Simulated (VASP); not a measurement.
# Ta3Sb (Pm-3n) in VASP: notebook

The runs below take Ta3Sb through single point, with r2SCAN+D3(BJ).

Everything below comes from runs of VASP 6.6.1. Logs are shortened: lines on timing, memory, paths and dates and some standing lists are left out, and cuts for length are marked.

## (1) The cell of the first run

The structure is cubic, space group Pm-3n (No. 223). The conventional cell has a = 5.230 Å, b = 5.230 Å, c = 5.230 Å, α = 90.00°, β = 90.00°, γ = 90.00°. Ta (site symmetry -4m2) has 10 Ta at 2.61 to 3.20 Å and 4 Sb at 2.92 Å within 3.4 Å. Sb (site symmetry m-3) has 12 Ta at 2.92 Å within 3.9 Å.

## (2) Single point, r2SCAN+D3(BJ)

File POSCAR:

```
Ta3Sb
1.0
    5.2296633648      0.0000000000      0.0000000000
    0.0000000000      5.2296633648      0.0000000000
    0.0000000000      0.0000000000      5.2296633648
Ta Sb
6 2
Direct
    0.2500000000      0.0000000000      0.5000000000
    0.5000000000      0.7500000000      0.0000000000
    0.7500000000      0.0000000000      0.5000000000
    0.5000000000      0.2500000000      0.0000000000
    0.0000000000      0.5000000000      0.7500000000
    0.0000000000      0.5000000000      0.2500000000
    0.0000000000      0.0000000000      0.0000000000
    0.5000000000      0.5000000000      0.5000000000
```

File INCAR.step1:

```
SYSTEM = Ta3Sb
PREC = Accurate
ENCUT = 520
ISMEAR = 1
SIGMA = 0.1
LREAL = .False.
LASPH = .True.
NELM = 80
NBANDS = 48
GGA = PE
ALGO = Normal
EDIFF = 1E-4
LWAVE = .True.
LCHARG = .False.
```

File INCAR.step2:

```
SYSTEM = Ta3Sb
PREC = Accurate
ENCUT = 520
EDIFF = 1E-6
ISMEAR = 1
SIGMA = 0.1
LREAL = .False.
LASPH = .True.
NELM = 80
ALGO = Normal
ISIF = 2
LWAVE = .False.
LCHARG = .False.
METAGGA = R2SCAN
LMIXTAU = .True.
IVDW = 12
VDW_S6 = 1.0
VDW_S8 = 0.78981345
VDW_A1 = 0.49484001
VDW_A2 = 5.73083694
NBANDS = 48
ISTART = 1
```

File KPOINTS:

```
Automatic mesh
0
Gamma
  5 5 5
  0 0 0
```

Potentials or basis: VASP PAW PBE potentials, release 64 (Ta_pv, Sb).

Command:

```console
> cat potpaw_PBE.64/Ta_pv/POTCAR potpaw_PBE.64/Sb/POTCAR > POTCAR
> cp INCAR.step1 INCAR
> mpirun -np 1 vasp_std > vasp.out
> cp INCAR.step2 INCAR
> mpirun -np 1 vasp_std > vasp.out
```

OUTCAR:

```text
SYSTEM = Ta3Sb
   PREC = Accurate
   ENCUT = 520
   EDIFF = 1E-6
   ISMEAR = 1
   LREAL = .False.
   LASPH = .True.
   NELM = 80
   ISIF = 2
   METAGGA = R2SCAN
   IVDW = 12
   ISTART = 1
 IVDW          = 12

 ion  position               nearest neighbor table
   1  0.250  0.000  0.500-   3 2.61   3 2.61   8 2.92   7 2.92   8 2.92   7 2.92   5 3.20   6 3.20
                             6 3.20   5 3.20   4 3.20   2 3.20   4 3.20   2 3.20
   2  0.500  0.750  0.000-   4 2.61   4 2.61   8 2.92   8 2.92   7 2.92   7 2.92   6 3.20   5 3.20
                             6 3.20   5 3.20   1 3.20   1 3.20   3 3.20   3 3.20
   3  0.750  0.000  0.500-   1 2.61   1 2.61   8 2.92   7 2.92   8 2.92   7 2.92   5 3.20   6 3.20
                             6 3.20   5 3.20   4 3.20   2 3.20   4 3.20   2 3.20
   4  0.500  0.250  0.000-   2 2.61   2 2.61   8 2.92   8 2.92   7 2.92   7 2.92   6 3.20   5 3.20
                             6 3.20   5 3.20   3 3.20   1 3.20   3 3.20   1 3.20
   5  0.000  0.500  0.750-   6 2.61   6 2.61   8 2.92   7 2.92   7 2.92   8 2.92   3 3.20   4 3.20
                             1 3.20   3 3.20   1 3.20   2 3.20   4 3.20   2 3.20
   6  0.000  0.500  0.250-   5 2.61   5 2.61   8 2.92   7 2.92   7 2.92   8 2.92   3 3.20   4 3.20
                             1 3.20   3 3.20   1 3.20   2 3.20   4 3.20   2 3.20
   7  0.000  0.000  0.000-   1 2.92   2 2.92   3 2.92   4 2.92   5 2.92   6 2.92   1 2.92   3 2.92
                             5 2.92   6 2.92   2 2.92   4 2.92
   8  0.500  0.500  0.500-   1 2.92   2 2.92   3 2.92   4 2.92   5 2.92   6 2.92   2 2.92   4 2.92
                             1 2.92   3 2.92   5 2.92   6 2.92

  LATTYP: Found a simple cubic cell.
 ALAT       =     5.2296633648

  Lattice vectors:

 A1 = (   5.2296633648,   0.0000000000,   0.0000000000)
 A2 = (   0.0000000000,   5.2296633648,   0.0000000000)
 A3 = (   0.0000000000,   0.0000000000,   5.2296633648)

Analysis of symmetry for initial positions (statically):
=====================================================================
 Subroutine PRICEL returns:
 Original cell was already a primitive cell.

 Routine SETGRP: Setting up the symmetry group for a
 simple cubic supercell.

 Subroutine GETGRP returns: Found 48 space group operations
 (whereof 24 operations were pure point group operations)
 out of a pool of 48 trial point group operations.

The static configuration has the point symmetry T_h .
 The point group associated with its full space group is O_h .

Analysis of symmetry for dynamics (positions and initial velocities):
=====================================================================
 Subroutine PRICEL returns:
 Original cell was already a primitive cell.

 Routine SETGRP: Setting up the symmetry group for a
 simple cubic supercell.

[... 113 lines left out ...]
   NELECT =      76.0000    total number of electrons
   NUPDOWN=      -1.0000    fix difference up-down
   EMIN   =  10.00;   EMAX   =-10.00  energy-range for DOS
   EFERMI =   0.00;   METHOD = LEGACY
   ISMEAR =     1;   SIGMA  =   0.10  broadening in eV -4-tet -1-fermi 0-gaus
   EFERMI_NEDOS =   21; number of points for ismear=-14 and -15
   IALGO  =     38    algorithm
   IMIX   =      4    mixing-type and parameters
     AMIX     =   0.40;   BMIX     =  1.00
     AMIX_MAG =   1.60;   BMIX_MAG =  1.00
  volume/ion in A,a.u.               =      17.88       120.65
  Fermi-wavevector in a.u.,A,eV,Ry     =   1.325986  2.505750 23.922295  1.758239
  Thomas-Fermi vector in A             =   2.455406
   LORBIT       =      0    0 simple, 1 ext, 2 COOP (PROOUT), +10 PAW based schemes
   METAGGA = R2SCAN    functional components
   LHFCALC =     F    Hartree Fock is set to
   AEXX    =    0.0000 exact exchange contribution
   IVDW    =    12    specifies the selected vdW correction
   LEPSILON=     F    determine dielectric tensor
   LRPA    =     F    only Hartree local field effects (RPA)
 non-spin polarized calculation
 Methfessel and Paxton  Order N= 1 SIGMA  =   0.10
  energy-cutoff  :      520.00
  volume of cell :      143.03
 maximum number of plane-waves:      3887
 NGX is ok and might be reduce to    40
   NGX = 19   NGY = 19   NGZ = 19

 number of electron      76.0000007 magnetization

 Free energy of the ion-electron system (eV)
  ---------------------------------------------------
  ext. energy  EPLUGINS =         0.00000000
  ---------------------------------------------------
  free energy    TOTEN  =      -344.03741335 eV

  energy without entropy =     -344.03117765  energy(sigma->0) =     -344.03533479

 E-fermi :   8.0393     XC(G=0): -13.5578

 val. band max:        8.0099181418   @ k =   0.4000   0.4000   0.4000
 cond. band min:       8.0640119884   @ k =   0.4000   0.4000   0.0000
 fundamental gap:      0.0540938466
 Fermi energy:         8.0393196324

 k-point     1 :       0.0000    0.0000    0.0000
  band No.  band energies     occupation
      1     -28.1719      2.00000
      2     -28.1719      2.00000
      3     -28.0287      2.00000
      4     -27.5463      2.00000
      5     -27.5463      2.00000
      6     -27.5463      2.00000
[... 499 lines left out ...]
     47      11.3600      0.00000
     48      11.5458      0.00000

------------------------ aborting loop because EDIFF is reached ----------------------------------------

 Edisp (eV)   -2.63807

 E8    (eV) :    -1.0886

  FORCE on cell =-STRESS in cart. coord.  units (eV):
  Direction    XX          YY          ZZ          XY          YZ          ZX
  --------------------------------------------------------------------------------------
  -------------------------------------------------------------------------------------
  Total       2.38429     2.38429     2.38429    -0.00000    -0.00000     0.00000
  in kB      26.70839    26.70839    26.70839    -0.00000    -0.00000     0.00000
  external pressure =       26.71 kB  Pullay stress =        0.00 kB

 VOLUME and BASIS-vectors are now :
 -----------------------------------------------------------------------------
  energy-cutoff  :      520.00
  volume of cell :      143.03
      direct lattice vectors                 reciprocal lattice vectors
     5.229663365  0.000000000  0.000000000     0.191216897  0.000000000  0.000000000
     0.000000000  5.229663365  0.000000000     0.000000000  0.191216897  0.000000000
     0.000000000  0.000000000  5.229663365     0.000000000  0.000000000  0.191216897

 POSITION                                       TOTAL-FORCE (eV/Angst)
 -----------------------------------------------------------------------------------
      1.30742      0.00000      2.61483        -0.000000      0.000000      0.000000
      2.61483      3.92225      0.00000         0.000000     -0.000000      0.000000
      3.92225      0.00000      2.61483         0.000000     -0.000000     -0.000000
      2.61483      1.30742      0.00000        -0.000000      0.000000     -0.000000
      0.00000      2.61483      3.92225         0.000000      0.000000      0.000000
      0.00000      2.61483      1.30742        -0.000000     -0.000000     -0.000000
      0.00000      0.00000      0.00000         0.000000      0.000000     -0.000000
      2.61483      2.61483      2.61483         0.000000      0.000000     -0.000000
 -----------------------------------------------------------------------------------
    total drift:                               -0.000000     -0.000000      0.000000

  FREE ENERGIE OF THE ION-ELECTRON SYSTEM (eV)
  ---------------------------------------------------
  free  energy   TOTEN  =      -346.6754869592 eV

  energy  without entropy=     -346.6692512544  energy(sigma->0) =     -346.67340839
```

Wall time 5.1 min (1 thread of Oxide Virtual Turin-like, shared host); peak memory 0.25 GiB.

What came out:

* Free energy: -346.6755 eV
* Pressure: 2.7 GPa
* Band gap on the k mesh: zero (band 38 reaches 8.06 eV, above the bottom of band 39 at 8.01 eV)
* Dispersion energy per atom: -0.330 eV

Levels at points of the mesh, in eV from the Fermi level:
| k point | band 35 | band 36 | band 37 | band 38 | band 39 | band 40 | band 41 | band 42 |
| --- | --- | --- | --- | --- | --- | --- | --- | --- |
| (0.00, 0.00, 0.00) | -1.24 | -1.24 | -0.36 | -0.36 | 0.38 | 3.00 | 3.00 | 3.00 |

Caveat: three body term missing; the PAW data sets were made with another functional, which shifts forces and pressure a little; spin-orbit coupling is left out, which moves the levels of the heavy elements; pairwise dispersion overbinds metals, which lowers pressure and volume.

[end of part 1 of 2]
